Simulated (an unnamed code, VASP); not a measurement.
# AlCo in two plane-wave programs

Aim: how closely do two programs agree when they are given the same cell, functional and k mesh?

Method: plane waves, with VASP 6.6.1 beside it; relaxation of cell and atoms at PBEsol and relaxation of cell and atoms at r2SCAN with rVV10, in the unnamed code.

**1. The starting structure**

Symmetry: Pm-3m, No. 221, cubic system. The conventional cell has a = 2.819 Å, b = 2.819 Å, c = 2.819 Å, α = 90.00°, β = 90.00°, γ = 90.00°. Nearest to Al lie 8 Co at 2.44 Å. Co has 8 Al at 2.44 Å nearest. Farther neighbours are not listed.

**2. VASP: relaxation of cell and atoms, PBEsol**

The relaxed volume is the usual yardstick between codes: its relative difference is about their pressure difference at one cell divided by the bulk modulus.

Lines of VASP's logs that name or quote its potential files are left out.

Contents of INCAR:

```
SYSTEM = AlCo
PREC = Accurate
ENCUT = 520
EDIFF = 1E-06
NELM = 100
ISMEAR = -1
SIGMA = 0.05
LREAL = .FALSE.
ALGO = Normal
GGA = PS
NBANDS = 13
ISPIN = 2
MAGMOM = -0 0
LMAXMIX = 4
LORBIT = 11
LWAVE = .FALSE.
LCHARG = .FALSE.
KPAR = 4
IBRION = 2
NSW = 60
ISIF = 3
EDIFFG = -0.01
```

Contents of POSCAR:

```
AlCo
1.0
    2.8194032100      0.0000000000      0.0000000000
    0.0000000000      2.8194032100      0.0000000000
    0.0000000000      0.0000000000      2.8194032100
Al Co
1 1
Direct
    0.0000000000      0.0000000000      0.0000000000
    0.5000000000      0.5000000000      0.5000000000
```

Contents of KPOINTS:

```
Automatic mesh
0
Gamma
8 8 8
0 0 0
```

The projector-augmented-wave data sets are Al and Co (PBE family, release 64).

Started as:

```sh
> mpirun -np 4 vasp_std
```

Numbers of over 12 decimals in the logs are rounded to 6 here.

What it wrote:

```text
[banner, memory and clock lines left out]
running    4 mpi-ranks, on    1 nodes
 distrk:  each k-point on    1 cores,    4 groups
 distr:  one band on    1 cores,    1 groups

 POSCAR found type information on POSCAR AlCo
 POSCAR found :  2 types and       2 ions
|                                                                             |
|               ----> ADVICE to this user running VASP <----                  |
|                                                                             |
|     You enforced a specific xc type in the INCAR file but a different       |
|     [... a line on the potential file left out ...]
|     I HOPE YOU KNOW WHAT YOU ARE DOING!                                     |
|                                                                             |

 LDA part: xc-table for (Slater+PW92), standard interpolation
 POSCAR, INCAR and KPOINTS ok, starting setup
 FFT: planning ... GRIDC
 FFT: planning ... GRID_SOFT
 FFT: planning ... GRID
 WAVECAR not read
 entering main loop
       N       E                     dE             d eps       ncg     rms          rms(c)
DAV:   1     0.354571755325E+02    0.35457E+02   -0.52318E+03  1828   0.968E+02
DAV:   2    -0.133791177962E+02   -0.48836E+02   -0.44499E+02  1885   0.173E+02
DAV:   3    -0.149726887534E+02   -0.15936E+01   -0.15820E+01  2246   0.364E+01
DAV:   4    -0.149964489175E+02   -0.23760E-01   -0.23753E-01  2096   0.400E+00
DAV:   5    -0.149972581850E+02   -0.80927E-03   -0.80925E-03  2268   0.800E-01    0.136E+01
DAV:   6    -0.179143870623E+02   -0.29171E+01   -0.64897E+01  2090   0.104E+02    0.181E+01
DAV:   7    -0.131074635555E+02    0.48069E+01   -0.30128E+01  2095   0.659E+01    0.192E+00
DAV:   8    -0.130918150120E+02    0.15649E-01   -0.18031E-01  2056   0.304E+00    0.124E+00
DAV:   9    -0.130747866102E+02    0.17028E-01   -0.36600E-02  2284   0.211E+00    0.320E-01
DAV:  10    -0.130743544858E+02    0.43212E-03   -0.10988E-03  2501   0.409E-01    0.153E-01
DAV:  11    -0.130743364218E+02    0.18064E-04   -0.25618E-05  2334   0.408E-02    0.650E-02
DAV:  12    -0.130743308436E+02    0.55781E-05   -0.70523E-06  2224   0.295E-02    0.700E-03
DAV:  13    -0.130743305738E+02    0.26982E-06   -0.13023E-06  1145   0.134E-02
   1 F= -.13074331E+02 E0= -.13069987E+02  d E =-.130743E+02  mag=     0.0000
 curvature:   0.00 expect dE= 0.000E+00 dE for cont linesearch  0.000E+00
 trial: gam= 0.00000 g(F)=  0.000E+00 g(S)=  0.118E-02 ort = 0.000E+00 (trialstep = 0.100E+01)
 search vector abs. value=  0.118E-02
 bond charge predicted
       N       E                     dE             d eps       ncg     rms          rms(c)
DAV:   1    -0.130913871184E+02   -0.17056E-01   -0.19594E-01  2000   0.657E+00    0.118E+00
DAV:   2    -0.131213789149E+02   -0.29992E-01   -0.61968E-01  2100   0.978E+00    0.172E+00
DAV:   3    -0.130747210936E+02    0.46658E-01   -0.26278E-01  2070   0.658E+00    0.171E-01
DAV:   4    -0.130743282510E+02    0.39284E-03   -0.95670E-04  1920   0.235E-01    0.583E-02
DAV:   5    -0.130742907879E+02    0.37463E-04   -0.15841E-04  2737   0.130E-01    0.966E-03
DAV:   6    -0.130742920931E+02   -0.13052E-05   -0.33057E-06  1944   0.179E-02    0.298E-03
DAV:   7    -0.130742921332E+02   -0.40108E-07   -0.10950E-07   990   0.291E-03
   2 F= -.13074292E+02 E0= -.13069827E+02  d E =0.384406E-04  mag=    -0.0000
 trial-energy change:    0.000038  1 .order    0.000002   -0.001185    0.001189
 step:   0.4762(harm=  0.4992)  dis= 0.00000  next Energy=   -13.074609 (dE=-0.278E-03)
 bond charge predicted
       N       E                     dE             d eps       ncg     rms          rms(c)
DAV:   1    -0.130791987924E+02   -0.49067E-02   -0.53439E-02  2000   0.342E+00    0.608E-01
DAV:   2    -0.130866163343E+02   -0.74175E-02   -0.15832E-01  2090   0.500E+00    0.872E-01
DAV:   3    -0.130747388921E+02    0.11877E-01   -0.70685E-02  2080   0.336E+00    0.988E-02
DAV:   4    -0.130746029258E+02    0.13597E-03   -0.39935E-04  2097   0.184E-01    0.154E-02
DAV:   5    -0.130746005480E+02    0.23778E-05   -0.12874E-05  2683   0.276E-02    0.541E-03
DAV:   6    -0.130746004291E+02    0.11894E-06   -0.23892E-07  1051   0.571E-03
   3 F= -.13074600E+02 E0= -.13070199E+02  d E =-.269855E-03  mag=     0.0000
 curvature:  -0.25 expect dE=-0.116E-07 dE for cont linesearch -0.116E-07
 trial: gam=-0.00624 g(F)=  0.182E-63 g(S)=  0.467E-07 ort = 0.744E-05 (trialstep = 0.895E+00)
 search vector abs. value=  0.102E-09
 reached required accuracy - stopping structural energy minimisation
```

From OUTCAR (step 2):

```text
ion  position               nearest neighbor table
   1  0.000  0.000  0.000-   2 2.44   2 2.44   2 2.44   2 2.44   2 2.44   2 2.44   2 2.44   2 2.44

  LATTYP: Found a simple cubic cell.
 ALAT       =     2.8194032100

 Subroutine GETGRP returns: Found 48 space group operations
 (whereof 48 operations were pure point group operations)

The static configuration has the point symmetry O_h .

 Found     35 irreducible k-points:

   k-points           NKPTS =     35   k-points in BZ     NKDIM =     35   number of bands    NBANDS=     13

   dimension x,y,z NGX =    24 NGY =   24 NGZ =   24
   dimension x,y,z NGXF=    48 NGYF=   48 NGZF=   48

   ENCUT  =  520.0 eV  38.22 Ry    6.18 a.u.   5.24  5.24  5.24*2*pi/ulx,y,z

   NELECT =      12.0000    total number of electrons

 k-points in reciprocal lattice and weights: Automatic mesh
   0.00000000  0.00000000  0.00000000       0.002
   0.12500000  0.00000000  0.00000000       0.012
   0.25000000  0.00000000  0.00000000       0.012
   0.37500000  0.00000000  0.00000000       0.012
   0.50000000  0.00000000  0.00000000       0.006
   0.12500000  0.12500000  0.00000000       0.023
   0.25000000  0.12500000  0.00000000       0.047
   0.37500000  0.12500000  0.00000000       0.047
   0.50000000  0.12500000  0.00000000       0.023
[...]
0.50000000  0.50000000  0.37500000       0.012
   0.50000000  0.50000000  0.50000000       0.002

 average (electrostatic) potential at core
       1 -68.5244       2 -77.2799

 E-fermi :  10.8044

 spin component 1
 k-point     1 :       0.0000    0.0000    0.0000
  band No.  band energies     occupation
    ...
      2       7.7055      1.00000
      3       7.7055      1.00000
      4       9.9840      1.00000
      5       9.9840      1.00000
      6       9.9840      1.00000
      7      16.9291      0.00000
      8      16.9291      0.00000
      9      16.9291      0.00000
     10      19.6893      0.00000
     11      19.6893      0.00000
    ...

 k-point     2 :       0.1250    0.0000    0.0000
  band No.  band energies     occupation
    ...
      2       7.6666      1.00000
      3       7.7886      1.00000
      4       9.8263      1.00000
      5       9.8263      1.00000
      6      10.0011      1.00000
      7      14.8217      0.00000
      8      17.3433      0.00000
      9      17.3433      0.00000
     10      19.6423      0.00000
     11      21.5739      0.00000
    ...

 k-point     3 :       0.2500    0.0000    0.0000
  band No.  band energies     occupation
    ...
      2       7.2735      1.00000
      3       7.9979      1.00000
      4       9.4853      1.00000
      5       9.4853      1.00000
      6      10.0427      1.00000
      7      12.3997      0.00000
      8      18.4603      0.00000
      9      18.4603      0.00000
     10      19.5118      0.00000
     11      23.4744      0.00000
    ...

 k-point     4 :       0.3750    0.0000    0.0000
  band No.  band energies     occupation
    ...
      2       5.9401      1.00000
      3       8.2210      1.00000
      4       9.1861      1.00000
      5       9.1861      1.00000
      6      10.0846      1.00000
      7      11.2220      0.00024
      8      19.3524      0.00000
      9      20.0597      0.00000
     10      20.0597      0.00000
     11      24.6540      0.00000
    ...

 k-point     5 :       0.5000    0.0000    0.0000
  band No.  band energies     occupation
    ...
      2       4.0467      1.00000
      3       8.3180      1.00000
      4       9.0716      1.00000
      5       9.0716      1.00000
      6      10.1021      1.00000
      7      10.9903      0.02368
      8      19.2761      0.00000
      9      21.5633      0.00000
     10      21.5633      0.00000
     11      22.7937      0.00000
    ...

 k-point     6 :       0.1250    0.1250    0.0000
  band No.  band energies     occupation
    ...
      2       7.7253      1.00000
      3       7.7972      1.00000
      4       9.6405      1.00000
      5       9.8127      1.00000
      6       9.8817      1.00000
      7      14.7944      0.00000
      8      15.5639      0.00000
      9      17.7492      0.00000
     10      20.5723      0.00000
     11      22.7751      0.00000
    ...

  Total        0.0008036      0.0008036      0.0008036      0.0000000      0.0000000      0.0000000
  in kB        0.0571933      0.0571933      0.0571933      0.0000000      0.0000000      0.0000000
  external PRESSURE =       0.0571933 kB  Pullay stress =       0.0000000 kB

  energy-cutoff  :      520.00
  volume of cell :       22.51
      direct lattice vectors                 reciprocal lattice vectors
     2.823546481  0.000000000  0.000000000     0.354164526 -0.000000000  0.000000000
     0.000000000  2.823546481 -0.000000000    -0.000000000  0.354164526  0.000000000
    -0.000000000 -0.000000000  2.823546481    -0.000000000  0.000000000  0.354164526

 POSITION                                       TOTAL-FORCE (eV/Angst)
 -----------------------------------------------------------------------------------
      0.00000      0.00000      0.00000         0.000000     -0.000000      0.000000
      1.41177      1.41177      1.41177        -0.000000      0.000000      0.000000
 -----------------------------------------------------------------------------------
    total drift:                                0.000000     -0.000000     -0.000000

  FREE ENERGIE OF THE ION-ELECTRON SYSTEM (eV)
  ---------------------------------------------------
  free  energy   TOTEN  =       -13.0746004291 eV

  energy  without entropy=      -13.0657971500  energy(sigma->0) =      -13.07019879

 reached required accuracy - stopping structural energy minimisation

 total charge
# of ion       s       p       d       tot
------------------------------------------
    1        0.397   0.441   0.000   0.838
    2        0.446   0.532   7.533   8.510
--------------------------------------------------
tot          0.843   0.972   7.533   9.348

 magnetization (x)
# of ion       s       p       d       tot
------------------------------------------
    1       -0.000  -0.000   0.000  -0.000
    2        0.000   0.000   0.000   0.000
--------------------------------------------------
tot         -0.000   0.000   0.000   0.000

[... 2 further parts left out ...]
```

CONTCAR:

```
AlCo
   1.00000000000000
     2.8235464808149775    0.0000000000000000    0.0000000000000000
     0.0000000000000000    2.8235464808149775   -0.0000000000000000
    -0.0000000000000000   -0.0000000000000000    2.8235464808149775
  Al              Co
     1     1
Direct
     0.0000000000000000    0.0000000000000000    0.0000000000000000
     0.5000000000000000    0.5000000000000000    0.5000000000000000
```

This run allows spin, but its moments start at zero, where symmetry between the spins tends to hold them, although Co can carry a moment.

(Continued in part 2 of 2.)

[Lines on the potential files, build, host, timing and source positions are cut from VASP's logs without a mark.]

[Logs are printed without paths, hosts, clocks, repeated set-up lines and the standing remarks that a program may print on its own settings, such as how far it seeks lower states.]

[Hosts, paths, dates, database ids (printed as entryN), source tags and the programs' standing remarks are cut or masked in the printed files.]
